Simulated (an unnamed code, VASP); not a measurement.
# AlP in two plane-wave programs

One calculation is typed for both programs; each brings its own data sets. How far apart do they land? The cell is taken from a series of runs on this material, whose earlier steps may have relaxed, scaled, displaced or heated it; both programs get it as it stands.

Method: plane waves, with VASP 6.6.1 beside it; LDA, in the unnamed code.

**1. The structure**

The structure is hexagonal, space group P6_3mc (No. 186). The conventional cell has a = 3.863 Å, b = 3.863 Å, c = 6.341 Å, α = 90.00°, β = 90.00°, γ = 120.00°. Nearest to Al lie 4 P at 2.37 to 2.38 Å. Nearest to P lie 4 Al at 2.37 to 2.38 Å. Farther neighbours are not listed.

**2. The unnamed code: dielectric response, LDA**

The unnamed code runs on its default PAW (the set named soft_2) files.

The response to a field tests empty states and converges slowly with the mesh.

input.yaml reads:

```yaml
crystal:
  lattice:
    - [3.8634827889, 0.0, 0.0]
    - [-1.9317413945, 3.3458742423, 0.0]
    - [0.0, 0.0, 6.34144315]
  atoms:
    - { symbol: Al, position: [0.3333333333, 0.6666666667, 6.9e-05] }
    - { symbol: Al, position: [0.6666666667, 0.3333333333, 0.500069] }
    - { symbol: P, position: [0.3333333333, 0.6666666667, 0.374931] }
    - { symbol: P, position: [0.6666666667, 0.3333333333, 0.874931] }
kpoints:
  mp_grid: { grid: [6, 6, 4] }
hamiltonian:
  xc: lda
scf:
  occupations: { method: fixed }
dielectric: {}
```

Launch:

```sh
> dft run input.yaml --threads 1 --pin off --max-ram 1382MiB --backend cpu --events-out ev --progress --plain --runs-dir out
```

Numbers of over 12 decimals in the logs are rounded to 6 here.

Log:

```text
Engine: dft, aarch64-unknown-linux-gnu
Pseudopotentials: kind: paw
Pseudopotential: Al, paw, valence charge 3, recommended cutoff 420 eV (normal), Al.paw
Pseudopotential: P, paw, valence charge 5, recommended cutoff 420 eV (normal), P.paw
Functional definition: SPW92
  exchange = slater_x
  correlation = pw_c
Crystal: 4 atoms, lattice volume = 81.974 Å³
Basis set: ecut = 420 eV, 1617 PW (Γ), exchange–correlation on 54×54×96 points (8 copies of the dense FFT grid, shifted against one another)
Bands: 12, of which v1, the nominal top of the filled ones, is band 8 counted from 1 (7 counted from 0)
Symmetry: 12 space group operations
k-points: 47 of 144 (irreducible under 2 space group operations, time reversal used)
Non-local potential: Al, projectors of the file, l = 0: 2, l = 1: 2, l = 2: 1
Non-local potential: P, projectors of the file, l = 0: 2, l = 1: 2, l = 2: 2
PAW form: soft (Blöchl's): semilocal exchange-correlation on the pseudo side does not see the compensation charge
PAW frozen core: Al, regenerated for the run's functional, and the local potential with it (the file was generated under x = pbe(κ = 0.804, μ = 0.219515), c = pbe(β = 0.066725))
PAW frozen core: P, regenerated for the run's functional, and the local potential with it (the file was generated under x = pbe(κ = 0.804, μ = 0.219515), c = pbe(β = 0.066725))
PAW one-centre angular grid: Al, 110 points (default); XC on 64 Gauss nodes
PAW one-centre angular grid: P, 110 points (default); XC on 64 Gauss nodes
Initial density: superposition of atomic densities (neutral atoms: chi_scale 0, normalization atom), corrected by the library's trained network
Initial wavefunctions: pseudopotential atomic-orbital guess
Functional: x = slater, c = lda
SCF iter   1: F=—  HF=-2480.055037 eV  |F-HF|=—  |Δ(HF+E_count)|=         —  Δρ=4.08e-3  dr2=1.34e-2  ethr=1.77e-3  ⟨swp⟩=5.6  Hψ=3626  notcnv=0  defer=76
preconditioner: auto → none  [insulator: Δε(μ)=1.770 eV  Ē_g=8.352 eV  n_scr=10 (ndim 8)  ℏωp=16.4 eV  f_vac=0.000  ε∞_Penn≈4.9]
SCF iter   2: F=—  HF=-2480.051215 eV  |F-HF|=—  |Δ(HF+E_count)|=   3.82e-3  Δρ=1.84e-3  dr2=1.64e-3  ethr=8.39e-5  ⟨swp⟩=2.7  Hψ=1288  notcnv=0  defer=92
SCF iter   3: F=—  HF=-2480.050880 eV  |F-HF|=—  |Δ(HF+E_count)|=   3.35e-4  Δρ=4.96e-4  dr2=1.78e-4  ethr=1.03e-5  ⟨swp⟩=3.0  Hψ=1039  notcnv=0  defer=93
SCF iter   4: F=—  HF=-2480.050847 eV  |F-HF|=—  |Δ(HF+E_count)|=   3.34e-5  Δρ=3.27e-5  dr2=6.72e-7  ethr=1.11e-6  ⟨swp⟩=2.4  Hψ=867  notcnv=0  defer=87
SCF iter   5: F=—  HF=-2480.050846 eV  |F-HF|=—  |Δ(HF+E_count)|=   2.01e-7  Δρ=7.50e-6  dr2=3.02e-8  ethr=4.20e-9  ⟨swp⟩=2.8  Hψ=1113  notcnv=0  defer=85
SCF iter   6: F=—  HF=-2480.050846 eV  |F-HF|=—  |Δ(HF+E_count)|=   1.92e-9  Δρ=1.38e-6  dr2=1.30e-9  ethr=1.89e-10  ⟨swp⟩=2.1  Hψ=939  notcnv=0  defer=85
SCF iter   7: F=-2480.050846 eV  HF=-2480.050846 eV  |F-HF|=6.32e-11  |Δ(HF+E_count)|=  2.15e-10  Δρ=2.37e-7  dr2=7.45e-11  ethr=1.00e-12  ⟨swp⟩=8.1  Hψ=3528  notcnv=0
SCF 1 converged in 7 iterations: F = -2480.050846 eV  dr2 = 7.45e-11
  greatest PAW one-centre occupation: 0.777 electrons in one spin orbital (limit 2), on the P atom at site 3 (counted from 0), in its partial waves of l = 0
DFPT response loops at Γ: preconditioner auto → Resta (q_TF=auto, 2.078 Å⁻¹)  ε∞=5.8 (no band partly filled); β = 1.00, the filter's whole step (`scf.mixing.beta` (0.50) is not read by the response loops at its default; to damp them type it under 1.00, their step now; it binds the ground state too); Broyden in place of MSR1
── the response to a field inside a basis, on 10×10×6 k-points: an SCF that follows is theirs, and a resumed run solves both again ──
Bands: 9, of which v1, the nominal top of the filled ones, is band 8 counted from 1 (7 counted from 0)
k-points: 90 of 600 (irreducible under 4 space group operations, time reversal used)
Initial density: handed on by an earlier stage of this run
Initial wavefunctions: pseudopotential atomic-orbital guess (no wavefunctions were taken with the density)
Eigensolver: Dense (90 Hₖ)
SCF iter   1: F=—  HF=-2480.059499 eV  |F-HF|=—  |Δ(HF+E_count)|=         —  Δρ=1.95e-4  dr2=3.86e-5  ethr=1.00e-1
preconditioner: auto → none  [insulator: Δε(μ)=1.898 eV  Ē_g=7.279 eV  n_scr=10 (ndim 8)  ℏωp=16.4 eV  f_vac=0.000  ε∞_Penn≈6.1]
SCF iter   2: F=—  HF=-2480.059488 eV  |F-HF|=—  |Δ(HF+E_count)|=   1.05e-5  Δρ=7.88e-5  dr2=3.31e-6  ethr=2.41e-7
SCF iter   3: F=—  HF=-2480.059488 eV  |F-HF|=—  |Δ(HF+E_count)|=   4.28e-7  Δρ=2.83e-5  dr2=4.36e-7  ethr=2.07e-8
SCF iter   4: F=-2480.059488 eV  HF=-2480.059488 eV  |F-HF|=3.17e-10  |Δ(HF+E_count)|=   3.58e-8  Δρ=2.18e-6  dr2=1.72e-9  ethr=2.73e-9
SCF 1 converged in 4 iterations: F = -2480.059488 eV  dr2 = 1.72e-9
  greatest PAW one-centre occupation: 0.777 electrons in one spin orbital (limit 2), on the P atom at site 2 (counted from 0), in its partial waves of l = 0
DFPT response loops at Γ: preconditioner auto → Resta (q_TF=auto, 2.078 Å⁻¹)  ε∞=5.6 (no band partly filled); β = 1.00, the filter's whole step (`scf.mixing.beta` (0.50) is not read by the response loops at its default; to damp them type it under 1.00, their step now; it binds the ground state too); Broyden in place of MSR1
SCF converged after 7 iterations
Free energy (F): -2480.050846 eV
Harris-Foulkes:  -2480.050846 eV  (|F-HF|=6.32e-11)
Internal energy: -2480.050846 eV  (E = F + TS)
E sigma→0 (E₀):  -2480.050846 eV
Fermi energy:    4.899968 eV
--- Per-component energies (eV) ---
  E_band       = 5.686882
  E_kinetic    = 187.753555
  E_local      = -170.538363  (includes V_loc(G=0)·N_el)
  E_nonlocal   = 93.041040
  E_hartree    = 50.462859
  E_xc         = -201.282037
  E_vxc        = -180.655240  (∫ρ·V_xc dr)
  E_paw        = -1967.012644  (= ΣΔE_a)
  E_vpaw       = -24.839738  (= ΣTr[D̂ρ^β])
  E_aug_tail   = -0.000001  (compensation charges beyond the density's cutoff)
  E_ewald      = -472.821392
  E_core_change = 0.346136  (= ΣΔE_core)
  E_smearing   = -0.000000  (= −TS)
  E_closure    = 0.000000  (closes the sum)
  Σ components = -2480.050846   (vs F -2480.050846, Δ=0.00e0)
--- Band table (eV; the first three rows and the last of 47) ---
  k-point 0: bands = [... 4 lower, 3.9697, 4.7852, 4.9000, 4.9000, 7.1590, 7.9642, 9.0482, 9.0482]
  k-point 1: bands = [... 4 lower, 4.0847, 4.0847, 4.7376, 4.7376, 7.3748, 8.6425, 9.1581, 9.1581]
  k-point 2: bands = [... 4 lower, 4.3881, 4.3881, 4.3881, 4.3881, 7.9804, 7.9804, 9.5651, 9.5651]
  k-point 46: bands = [... 4 lower, 1.7307, 2.3195, 2.8812, 3.5644, 7.7349, 8.6106, 8.8396, 9.7156]
--- Dielectric response (ions clamped): 3 representative field directions + reference, inside a basis on a mesh of 600 k-points (Σ response iterations 9) ---
  ε∞ (high-frequency dielectric tensor):
        8.318567     0.000000     0.000000
       -0.000000     8.318567    -0.000000
        0.000000     0.000000     8.688739
  Born effective charges Z* (e; rows j = field, columns β = displacement):
    site 0:
         2.17386   -0.00000    0.00000
        -0.00000    2.17386    0.00000
         0.00000    0.00000    2.34215
    site 1:
         2.17386   -0.00000   -0.00000
        -0.00000    2.17386   -0.00000
         0.00000   -0.00000    2.34215
    site 2:
        -2.17386    0.00000   -0.00000
         0.00000   -2.17386   -0.00000
         0.00000   -0.00000   -2.34215
    site 3:
        -2.17386    0.00000    0.00000
         0.00000   -2.17386    0.00000
        -0.00000    0.00000   -2.34215
  Z* charge neutrality: 5.097e-3 e pre-enforcement
  solved inside a basis spanned on kpoints, on 10×10×6 k-points, its susceptibility summed on 14×14×8: ε∞ is read to err by 3.3e-2, Z* by 1.5e-2 e (field_mesh: kpoints solves on kpoints); Z* is corrected for what the basis lacks
```

The job ended after 64 s (1 thread of Arm Neoverse V1, shared host; peak memory 0.56 GiB).

(Part 1 of 2 ends here.)

[Lines on the potential files, build, host, timing and source positions are cut from VASP's logs without a mark.]

[Logs are printed without paths, hosts, clocks, repeated set-up lines and the standing remarks that a program may print on its own settings, such as how far it seeks lower states.]

[Hosts, paths, dates, database ids (printed as entryN), source tags and the programs' standing remarks are cut or masked in the printed files.]

[VASP runs that did not converge can be left out without a line of their own.]
